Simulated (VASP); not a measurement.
# NaSrP3O9 (P1) in VASP: further runs

The runs below take NaSrP3O9 through single point, with PBEsol.

Everything below comes from runs of VASP 6.6.1. Logs are shortened: lines on timing, memory, paths and dates and some standing lists are left out, and cuts for length are marked.

## (1) The cell of the first run

The typed cell holds 28 atoms: a = 6.850 Å, b = 7.303 Å, c = 7.904 Å, α = 85.32°, β = 79.91°, γ = 82.88°.

## (2) Single point, PBEsol

Contents of INCAR:

```
SYSTEM = NaSrP3O9
PREC = Accurate ; ENCUT = 520
EDIFF = 1E-7 ; ISMEAR = -1
SIGMA = 0.05 ; LREAL = Auto
LASPH = .TRUE. ; NELM = 80
ALGO = Normal ; ISIF = 2
LWAVE = .FALSE. ; LCHARG = .FALSE.
GGA = PS ; NBANDS = 106
```

Contents of KPOINTS:

```
regular mesh
0
G
  1 1 1
  0 0 0
```

Contents of POSCAR:

```
NaSrP3O9
1.0
    6.8493960000      0.0002140000      0.0448920000
    0.9062110000      7.2457820000     -0.0939830000
    1.3332350000      0.5835410000      7.7690720000
Na Sr P O
2 2 6 18
Direct
    0.4981187489      0.3631092349      0.2971223009
    0.5511115718      0.5847193564      0.7112320723
   -0.0080175599      0.7211276340      0.6077860603
    1.0252262346      0.2716794698      0.3395654971
    0.8165643258      0.8238340414      0.2825909181
    0.1777214495      0.1760474908      0.7003110796
    0.8502244883      0.3068879753      0.9227709532
    0.1854912821      0.7280873993      0.0728273291
    0.6175535904      0.1193597701      0.7098266786
    0.3581337610      0.9248808122      0.2936188174
    0.1139399929      0.0173576166      0.6099076346
    0.9138731668      0.9626624056      0.3443845425
    0.3897743546      0.1240086189      0.7760845763
    0.6222686535      0.8904693505      0.2103023497
    0.1684095828      0.3558131918      0.6049603026
    0.7891915599      0.6539984885      0.4071704256
    0.0531979464      0.1941890777      0.8827775454
    0.9416850500      0.7631308332      0.1049092092
    0.8004268890      0.3375301504      0.1099474084
    0.2495904693      0.6949702760      0.8803896754
    0.8279281089      0.4741761739      0.7998506322
    0.2684232849      0.5807957747      0.1979689300
    0.7028429523      0.1765242248      0.8780763327
    0.2859214523      0.9024964448      0.1075268369
    0.6884438174      0.2338852930      0.5608360460
    0.3215274623      0.7708419659      0.4124446304
    0.6742379412      0.9229554836      0.6604874090
    0.3522347287      0.1289428874      0.3074892237
```

Potentials or basis: VASP PAW PBE potentials, release 64 (Na_pv, Sr_sv, P, O).

On the command line:

```
cat potpaw_PBE.64/Na_pv/POTCAR potpaw_PBE.64/Sr_sv/POTCAR potpaw_PBE.64/P/POTCAR potpaw_PBE.64/O/POTCAR > POTCAR
mpirun -np 1 vasp_gam > vasp.out
```

OUTCAR:

```text
SYSTEM = NaSrP3O9
   PREC = Accurate
   ENCUT = 520
   EDIFF = 1E-7
   ISMEAR = -1
   LREAL = Auto
   LASPH = .TRUE.
   NELM = 80
   ISIF = 2
   GGA = PS

 ion  position               nearest neighbor table
   1  0.498  0.363  0.297-  28 2.07  22 2.29  19 2.32   4 3.34   4 3.66
   2  0.551  0.585  0.711-  21 2.18  20 2.34   3 3.24
   3  0.992  0.721  0.608-  16 2.40  11 2.42  27 2.46  21 2.51  26 2.55  12 2.70  15 2.79  20 3.00
                             5 3.03   2 3.24  10 3.58   9 3.67   7 3.87   6 3.87   4 4.01   4 4.40
   4  0.025  0.272  0.340-  28 2.33  12 2.47  19 2.56  15 2.61  25 2.67  11 2.81  22 3.00  16 3.08
                            10 3.19   6 3.20   1 3.34  24 3.51   1 3.66   7 3.68   5 3.82   9 3.87
   5  0.817  0.824  0.283-  12 1.44  16 1.53  14 1.55  18 1.58   8 2.81   3 3.03   4 3.82
   6  0.178  0.176  0.700-  15 1.46  17 1.55  11 1.55  13 1.66   7 2.72   4 3.20   3 3.87
   7  0.850  0.307  0.923-  19 1.49  21 1.51  17 1.52  23 1.57   6 2.72   4 3.68   3 3.87
   8  0.185  0.728  0.073-  22 1.53  20 1.54  24 1.58  18 1.64   5 2.81  10 2.84   4 3.96
   9  0.618  0.119  0.710-  25 1.44  27 1.50  13 1.55  23 1.65   3 3.67   4 3.87
  10  0.358  0.925  0.294-  26 1.42  28 1.50  24 1.66  14 1.81   8 2.84   4 3.19   3 3.58
  11  0.114  0.017  0.610-   6 1.55   3 2.42   4 2.81
  12  0.914  0.963  0.344-   5 1.44   4 2.47   3 2.70
  13  0.390  0.124  0.776-   9 1.55   6 1.66
  14  0.622  0.890  0.210-   5 1.55  10 1.81
  15  0.168  0.356  0.605-   6 1.46   4 2.61   3 2.79
  16  0.789  0.654  0.407-   5 1.53   3 2.40   4 3.08
  17  0.053  0.194  0.883-   7 1.52   6 1.55
  18  0.942  0.763  0.105-   5 1.58   8 1.64
  19  0.800  0.338  0.110-   7 1.49   1 2.32   4 2.56
  20  0.250  0.695  0.880-   8 1.54   2 2.34   3 3.00
  21  0.828  0.474  0.800-   7 1.51   2 2.18   3 2.51
  22  0.268  0.581  0.198-   8 1.53   1 2.29   4 3.00
  23  0.703  0.177  0.878-   7 1.57   9 1.65
  24  0.286  0.902  0.108-   8 1.58  10 1.66   4 3.51
  25  0.688  0.234  0.561-   9 1.44   4 2.67
  26  0.322  0.771  0.412-  10 1.42   3 2.55
  27  0.674  0.923  0.660-   9 1.50   3 2.46
  28  0.352  0.129  0.307-  10 1.50   1 2.07   4 2.33

  LATTYP: Found a triclinic cell.
 ALAT       =    12.6437540912
 B/A-ratio  =     1.2135281030
 C/A-ratio  =     0.6251472986
 COS(alpha) =     0.0005628669
 COS(beta)  =     0.6729215637
 COS(gamma) =     0.6960529541

  Lattice vectors:

 A1 = (  -7.2764200000,   6.6620270000,  -7.9079470000)
 A2 = (  -5.0369740000,  14.4913500000,  -0.2328580000)
 A3 = (  -1.3332350000,  -0.5835410000,  -7.7690720000)

Analysis of symmetry for initial positions (statically):
=====================================================================
 Subroutine PRICEL returns:
 Original cell was already a primitive cell.

 Routine SETGRP: Setting up the symmetry group for a
 triclinic supercell.

 Subroutine GETGRP returns: Found  1 space group operations
 (whereof  1 operations were pure point group operations)
 out of a pool of  2 trial point group operations.

The static configuration has the point symmetry C_1 .

Analysis of symmetry for dynamics (positions and initial velocities):
=====================================================================
 Subroutine PRICEL returns:
 Original cell was already a primitive cell.

 Routine SETGRP: Setting up the symmetry group for a
 triclinic supercell.

 Subroutine GETGRP returns: Found  1 space group operations
 (whereof  1 operations were pure point group operations)
 out of a pool of  2 trial point group operations.

The dynamic configuration has the point symmetry C_1 .

 Subroutine INISYM returns: Found  1 space group operations
 (whereof  1 operations are pure point group operations),
 and found     1 'primitive' translations

----------------------------------------------------------------------------------------

                                     Primitive cell

  volume of cell :     385.5372

  direct lattice vectors                    reciprocal lattice vectors
[... 43 lines left out ...]
   TEBEG  =    0.0;   TEEND  =   0.0 temperature during run
   PSTRESS=    0.0 pullay stress
   NELECT =     172.0000    total number of electrons
   NUPDOWN=      -1.0000    fix difference up-down
   EMIN   =  10.00;   EMAX   =-10.00  energy-range for DOS
   EFERMI =   0.00;   METHOD = LEGACY
   ISMEAR =    -1;   SIGMA  =   0.05  broadening in eV -4-tet -1-fermi 0-gaus
   EFERMI_NEDOS =   21; number of points for ismear=-14 and -15
   IALGO  =     38    algorithm
   IMIX   =      4    mixing-type and parameters
     AMIX     =   0.40;   BMIX     =  1.00
     AMIX_MAG =   1.60;   BMIX_MAG =  1.00
  volume/ion in A,a.u.               =      13.77        92.92
  Fermi-wavevector in a.u.,A,eV,Ry     =   1.250918  2.363892 21.290343  1.564796
  Thomas-Fermi vector in A             =   2.384890
   LORBIT       =      0    0 simple, 1 ext, 2 COOP (PROOUT), +10 PAW based schemes
   GGA     = PS    functional components
   LHFCALC =     F    Hartree Fock is set to
   AEXX    =    0.0000 exact exchange contribution
   IVDW    =     0    specifies the selected vdW correction
   LEPSILON=     F    determine dielectric tensor
   LRPA    =     F    only Hartree local field effects (RPA)
 non-spin polarized calculation
  energy-cutoff  :      520.00
  volume of cell :      385.54
 maximum number of plane-waves:      5199
 NGX is ok and might be reduce to    50
   NGX = 25   NGY = 27   NGZ = 29

 number of electron     171.9999986 magnetization

 Free energy of the ion-electron system (eV)
  ---------------------------------------------------
  ext. energy  EPLUGINS =         0.00000000
  ---------------------------------------------------
  free energy    TOTEN  =      -199.18796815 eV

  energy without entropy =     -199.18796815  energy(sigma->0) =     -199.18796815

 E-fermi :   2.4212     XC(G=0):  -9.2222

 val. band max:        1.1488392346   @ k =   0.0000   0.0000   0.0000
 cond. band min:       5.5672263616   @ k =   0.0000   0.0000   0.0000
 fundamental gap:      4.4183871270
 Fermi energy:         2.4212206014

 k-point     1 :       0.0000    0.0000    0.0000
  band No.  band energies     occupation
      1     -31.4616      2.00000
      2     -30.6657      2.00000
      3     -21.8874      2.00000
      4     -20.7973      2.00000
      5     -20.1172      2.00000
      6     -20.0936      2.00000
[... 90 lines left out ...]
     97       8.8484      0.00000
     98       8.9336      0.00000
 [bands above 98 left out]

------------------------ aborting loop because EDIFF is reached ----------------------------------------

  FORCE on cell =-STRESS in cart. coord.  units (eV):
  Direction    XX          YY          ZZ          XY          YZ          ZX
  --------------------------------------------------------------------------------------
  -------------------------------------------------------------------------------------
  Total        5.6835521     15.2255797     10.1556453     -0.5646314     -0.8616586     -8.0655832
  in kB       23.6191407     63.2729508     42.2038212     -2.3464391     -3.5807950    -33.5181487
  external PRESSURE =      43.0319709 kB  Pullay stress =       0.0000000 kB

 VOLUME and BASIS-vectors are now :
 -----------------------------------------------------------------------------
  energy-cutoff  :      520.00
  volume of cell :      385.54
      direct lattice vectors                 reciprocal lattice vectors
     6.849396000  0.000214000  0.044892000     0.146154092 -0.018586324 -0.023685180
     0.906211000  7.245782000 -0.093983000     0.000063635  0.137868911 -0.010366361
     1.333235000  0.583541000  7.769072000    -0.000843752  0.001775207  0.128726959

 POSITION                                       TOTAL-FORCE (eV/Angst)
 -----------------------------------------------------------------------------------
      4.13700      2.80450      2.29660         0.786680      0.815040      0.026114
      5.25290      4.65190      5.49540        -0.503641      0.615223     -0.271471
      8.25830      5.58001      4.69869         0.826741      0.104431      1.026080
      0.87170      2.16669      2.61371        -1.560801      0.936003      0.353567
      6.71630      6.13440      2.15470        -3.696071     -2.758282     -0.016878
      2.31050      1.68430      5.43220         1.296915     -4.183321     -1.265168
[... 20 lines left out ...]
      6.33510      7.07310      5.07490         0.484170     -1.077468      1.763622
      2.93940      1.11380      2.39260        -0.969756     -0.709189      0.276607
 -----------------------------------------------------------------------------------
    total drift:                               -0.002112      0.005306      0.010302

  FREE ENERGIE OF THE ION-ELECTRON SYSTEM (eV)
  ---------------------------------------------------
  free  energy   TOTEN  =      -199.1879681544 eV

  energy  without entropy=     -199.1879681544  energy(sigma->0) =     -199.18796815
```

Run time: 2.8 min. Hardware: 1 thread of Intel Xeon 8259CL, shared host; peak memory 0.41 GiB.

Results:

```
Free energy   : -199.1880 eV
Pressure      : 4.3 GPa
Largest force : 6.400 eV/Å
```

Forces in eV/Å, atoms in the order of the input:
```
Na   0.787  0.815  0.026
Na  -0.504  0.615 -0.271
Sr   0.827  0.104  1.026
Sr  -1.561  0.936  0.354
P   -3.696 -2.758 -0.017
P    1.297 -4.183 -1.265
P   -3.304  2.988 -0.099
P    1.133 -3.258 -2.087
P    1.099 -3.928  1.041
P    4.417  0.812 -4.559
O    1.390  2.810  1.792
O    2.541  2.712  0.932
O   -2.363  1.242 -0.195
O   -2.411  0.693  0.573
O    0.657  1.925 -1.772
O    0.156 -0.510 -0.353
O    1.436 -0.993  1.705
O    2.160 -0.637 -1.463
O    0.540 -0.294  0.686
O   -0.714  0.518  1.431
O    0.513  0.200  0.413
O   -2.046 -0.958 -0.789
O   -1.985 -1.636 -0.334
O    0.091  1.755  1.085
O    0.399  4.256 -2.993
O   -0.373 -1.441  3.094
O    0.484 -1.077  1.764
O   -0.970 -0.709  0.277
```

Caveat: the k points lie up to 0.94 Å⁻¹ apart; the PAW data sets were made with another functional, which shifts forces and pressure a little.

## (3) Single point, PBEsol

This run uses another cell than the first one, of 14.52 Å³/atom.

Contents of INCAR:

```
PREC     = Accurate       # precision mode
ENCUT    = 520            # plane-wave cutoff, eV
EDIFF    = 1E-7           # SCF threshold, eV
ISMEAR   = -1             # smearing method
SIGMA    = 0.05           # smearing width, eV
LREAL    = Auto         
LASPH    = T              # aspherical terms in the spheres
NELM     = 80             # most SCF steps
ALGO     = Normal         # electronic algorithm
ISIF     = 2              # what is computed and relaxed
LWAVE    = F              # write WAVECAR
LCHARG   = F              # write CHGCAR
GGA      = PS             # functional
NBANDS   = 106            # bands
```

Contents of KPOINTS:

```
Automatic mesh
0
Gamma
  1 1 1
```

Contents of POSCAR:

```
NaSrP3O9
1.0
    7.0959820000      0.1629260000     -0.0862530000
    1.1084810000      7.4338870000     -0.0820460000
    1.2492220000      0.6612420000      7.7142910000
Na Sr P O
2 2 6 18
Direct
    0.4165281112      0.4174208513      0.3048464869
    0.5546576902      0.6525013576      0.7349963874
    0.0363906707      0.7161346429      0.6041766881
    0.9948600570      0.3015036629      0.3583669366
    0.7945461759      0.8271961643      0.2900072253
    0.2208578567      0.1817507312      0.6521093867
    0.8970860786      0.2841356310      0.9306867679
    0.1572725132      0.7349058309      0.0705782696
    0.6480772125      0.0996016841      0.7004753287
    0.3822172747      0.9047405698      0.2957883921
    0.1355401364      0.0417896606      0.5859539675
    0.8504914751      0.9495068383      0.3985020372
    0.4167169665      0.1414984688      0.7112711294
    0.6154996990      0.8904144152      0.2216721714
    0.1903610636      0.3611070526      0.5485982577
    0.7947117052      0.6240660601      0.3397912255
    0.1193787591      0.2147655130      0.8570350052
    0.9306741049      0.8225006450      0.0935998294
    0.8378896921      0.2499269724      0.1188023641
    0.2420347432      0.7257984092      0.8808619067
    0.8805796941      0.4984207333      0.8643238981
    0.1859451665      0.5582695560      0.1512183184
    0.7429004055      0.1536167009      0.8582228781
    0.2478919462      0.8885218442      0.1518974443
    0.7351528586      0.2285420352      0.5501296359
    0.3851207573      0.7319985974      0.3976743135
    0.6886548345      0.8908859812      0.7223596020
    0.3549606352      0.1147148394      0.3075886447
```

Potentials or basis: VASP PAW PBE potentials, release 64 (Na_pv, Sr_sv, P, O).

On the command line:

```
cat potpaw_PBE.64/Na_pv/POTCAR potpaw_PBE.64/Sr_sv/POTCAR potpaw_PBE.64/P/POTCAR potpaw_PBE.64/O/POTCAR > POTCAR
mpirun -np 1 vasp_gam > vasp.out
```

Wall time 4.7 min (1 thread of Intel Xeon 8259CL, shared host); peak memory 0.42 GiB.

Results (log left out):

```yaml
Free_energy: -196.7199 eV
Pressure: 0.5 GPa
Largest_force: 7.336 eV/Å
```

Forces in eV/Å, atoms in the order of the input:
```
Na   0.757 -0.201 -0.071
Na  -0.144 -0.206  0.263
Sr   0.013  0.327  1.188
Sr  -1.334 -0.495 -1.680
P    3.384 -5.303 -2.122
P   -2.118  1.502  2.378
P   -1.350  3.760 -2.322
P   -1.302  3.998 -4.182
P    3.586 -0.148 -1.753
P    1.610  4.488 -3.303
O   -0.462 -1.393  0.279
O    2.048  0.423  1.094
O    3.111 -0.435  0.458
O   -6.531  2.146 -2.561
O    1.064  1.464  0.430
O    1.289  0.537  1.722
O   -1.237 -0.962 -0.220
O    1.509  0.079  0.335
O    0.602 -0.185 -0.033
O   -0.413  1.075 -0.293
O   -1.291 -3.571  0.192
O    0.795 -5.166  4.367
O    0.492  1.254  0.872
O    0.376  0.179 -0.433
O   -2.537 -1.027  2.194
O   -1.011 -1.520  3.338
O    0.042  1.832 -0.691
O   -0.947 -2.453  0.555
```

Stress tensor (GPa, compression positive):
```
 1.58 -3.54  2.22
-3.54 -3.46 -0.61
 2.22 -0.61  3.24
```

Levels at points of the mesh, in eV from the Fermi level:
| k point | band 83 | band 84 | band 85 | band 86 | band 87 | band 88 | band 89 | band 90 |
| --- | --- | --- | --- | --- | --- | --- | --- | --- |
| (0.00, 0.00, 0.00) | -1.65 | -1.49 | -1.41 | -1.32 | 2.72 | 3.88 | 4.74 | 4.92 |

Caveat: the k points lie up to 0.91 Å⁻¹ apart; the PAW data sets were made with another functional, which shifts forces and pressure a little.

## (4) Single point, PBEsol

This run uses another cell than the first one, of 14.83 Å³/atom.

Contents of INCAR:

```
ALGO = Normal
EDIFF = 1E-6
ENCUT = 520
GGA = PS
ISIF = 2
ISMEAR = -1
LASPH = T
LCHARG = F
LREAL = Auto
LWAVE = F
NBANDS = 106
NELM = 60
PREC = Accurate
SIGMA = 0.05
```

Contents of KPOINTS:

```
k-points
0
Gamma
  1 1 1
```

Contents of POSCAR:

```
NaSrP3O9
1.0
    7.0600880000      0.0601480000      0.0512600000
    0.9965710000      7.3283400000      0.0942380000
    1.3857670000      0.8024580000      8.0547290000
Na Sr P O
2 2 6 18
Direct
    0.4927610781      0.4479135073      0.2866180345
    0.5120966751      0.6549172301      0.7698125951
    0.0341870206      0.7259215552      0.5771563733
    0.9935790446      0.3244394224      0.3328969374
    0.8358265721      0.8258931367      0.2426307592
    0.2080246151      0.2354475597      0.7187266699
    0.8413250334      0.3268098071      0.9270548737
    0.1618290248      0.7365048433      0.0402618016
    0.6526517479      0.1335192407      0.6953259986
    0.3642085775      0.9211204381      0.2629543614
    0.1136944343      0.1302291205      0.6108708923
    0.9350641380      0.9182054107      0.3375084091
    0.3724990541      0.0862469445      0.7694458695
    0.6074438965      0.9260493463      0.2190257906
    0.2320284513      0.4342548409      0.6240536353
    0.8224174329      0.6331669109      0.3471469368
    0.0685484780      0.2811470159      0.8999050710
    0.9295424838      0.8272633011      0.0617143064
    0.7785038286      0.3077140215      0.1220519697
    0.2122051388      0.7916460721      0.8614590537
    0.7890650696      0.5182230113      0.8380811104
    0.1510353485      0.5479560482      0.1342217281
    0.7382137412      0.1675771683      0.8561637550
    0.2835196600      0.8441011732      0.1312049575
    0.6727629833      0.2807519597      0.5495475597
    0.3541985822      0.7801617752      0.4137349494
    0.7327200517      0.9461384104      0.6943720364
    0.2671816151      0.1195619590      0.2735830083
```

On the command line:

```
cat potpaw_PBE.64/Na_pv/POTCAR potpaw_PBE.64/Sr_sv/POTCAR potpaw_PBE.64/P/POTCAR potpaw_PBE.64/O/POTCAR > POTCAR
mpirun -np 1 vasp_gam > vasp.out
```

It took 4.3 min on 1 thread of Intel Xeon 8259CL, shared host; peak memory 0.44 GiB.

The run converged. Its results:

| Property | Result |
| --- | --- |
| Free energy | -197.3118 eV |
| Pressure | -1.8 GPa |
| Largest force | 7.996 eV/Å |

Forces in eV/Å, atoms in the order of the input:
```
Na   0.220 -0.146  0.360
Na   0.035  0.331 -0.652
Sr  -0.032  0.867  1.082
Sr  -0.852 -0.859  0.563
P   -6.869 -2.807  2.980
P   -2.463  0.291 -3.349
P   -2.234  1.426  2.371
P   -1.621 -0.313  0.139
P   -1.056  2.637  0.349
P    3.254  2.839  3.498
O   -0.323  1.263  0.998
O    2.725  4.078  1.786
O    3.990  2.250 -0.007
O    0.305 -0.389 -0.682
O    0.679 -1.906  1.338
O   -0.778  0.741 -1.094
O    0.667 -1.418 -0.848
O    1.199 -0.150 -1.697
O    0.149 -0.065 -2.785
O    0.636 -1.426 -1.283
O    0.135 -1.178 -0.013
O    1.541  0.319 -0.694
O    0.699  2.510  1.255
O   -0.636 -0.935 -2.756
O   -0.625 -0.359  0.972
O   -0.704 -0.379  0.268
O    0.146 -5.143 -1.323
O    1.812 -2.079 -0.772
```

Stress tensor (GPa, compression positive):
```
-4.50  0.47 -1.43
 0.47 -1.04  3.87
-1.43  3.87  0.11
```

Levels at points of the mesh, in eV from the Fermi level:
| k point | band 83 | band 84 | band 85 | band 86 | band 87 | band 88 | band 89 | band 90 |
| --- | --- | --- | --- | --- | --- | --- | --- | --- |
| (0.00, 0.00, 0.00) | -1.83 | -1.67 | -1.46 | -1.27 | 2.24 | 3.33 | 4.22 | 4.94 |

Caveat: the k points lie up to 0.91 Å⁻¹ apart; the PAW data sets were made with another functional, which shifts forces and pressure a little.

## (5) Overview

| cell | pressure (GPa) | largest force (eV/Å) |
| --- | --- | --- |
| a = 6.850, b = 7.303, c = 7.904 Å, angles 85.3, 79.9, 82.9°, 28 atoms, atomic positions A | 4.3 | 6.40 |
| a = 7.098, b = 7.517, c = 7.843 Å, angles 84.5, 81.4, 80.2°, 28 atoms, atomic positions B | 0.5 | 7.34 |
| a = 7.061, b = 7.396, c = 8.212 Å, angles 82.4, 79.8, 81.8°, 28 atoms, atomic positions C | -1.8 | 8.00 |

Alike in all rows: task single point; level PBEsol; potentials or basis VASP PAW PBE potentials, release 64 (Na_pv, Sr_sv, P, O); no spin polarisation; k mesh 1 × 1 × 1; cutoff (eV) 520; smearing fermi-dirac 0.05 eV.

Caveats: all runs use coarse meshes; the PAW data sets were made with another functional, which shifts forces and pressure a little.

Total energies depend on the potentials used, so only differences within one code and one set of settings carry meaning.
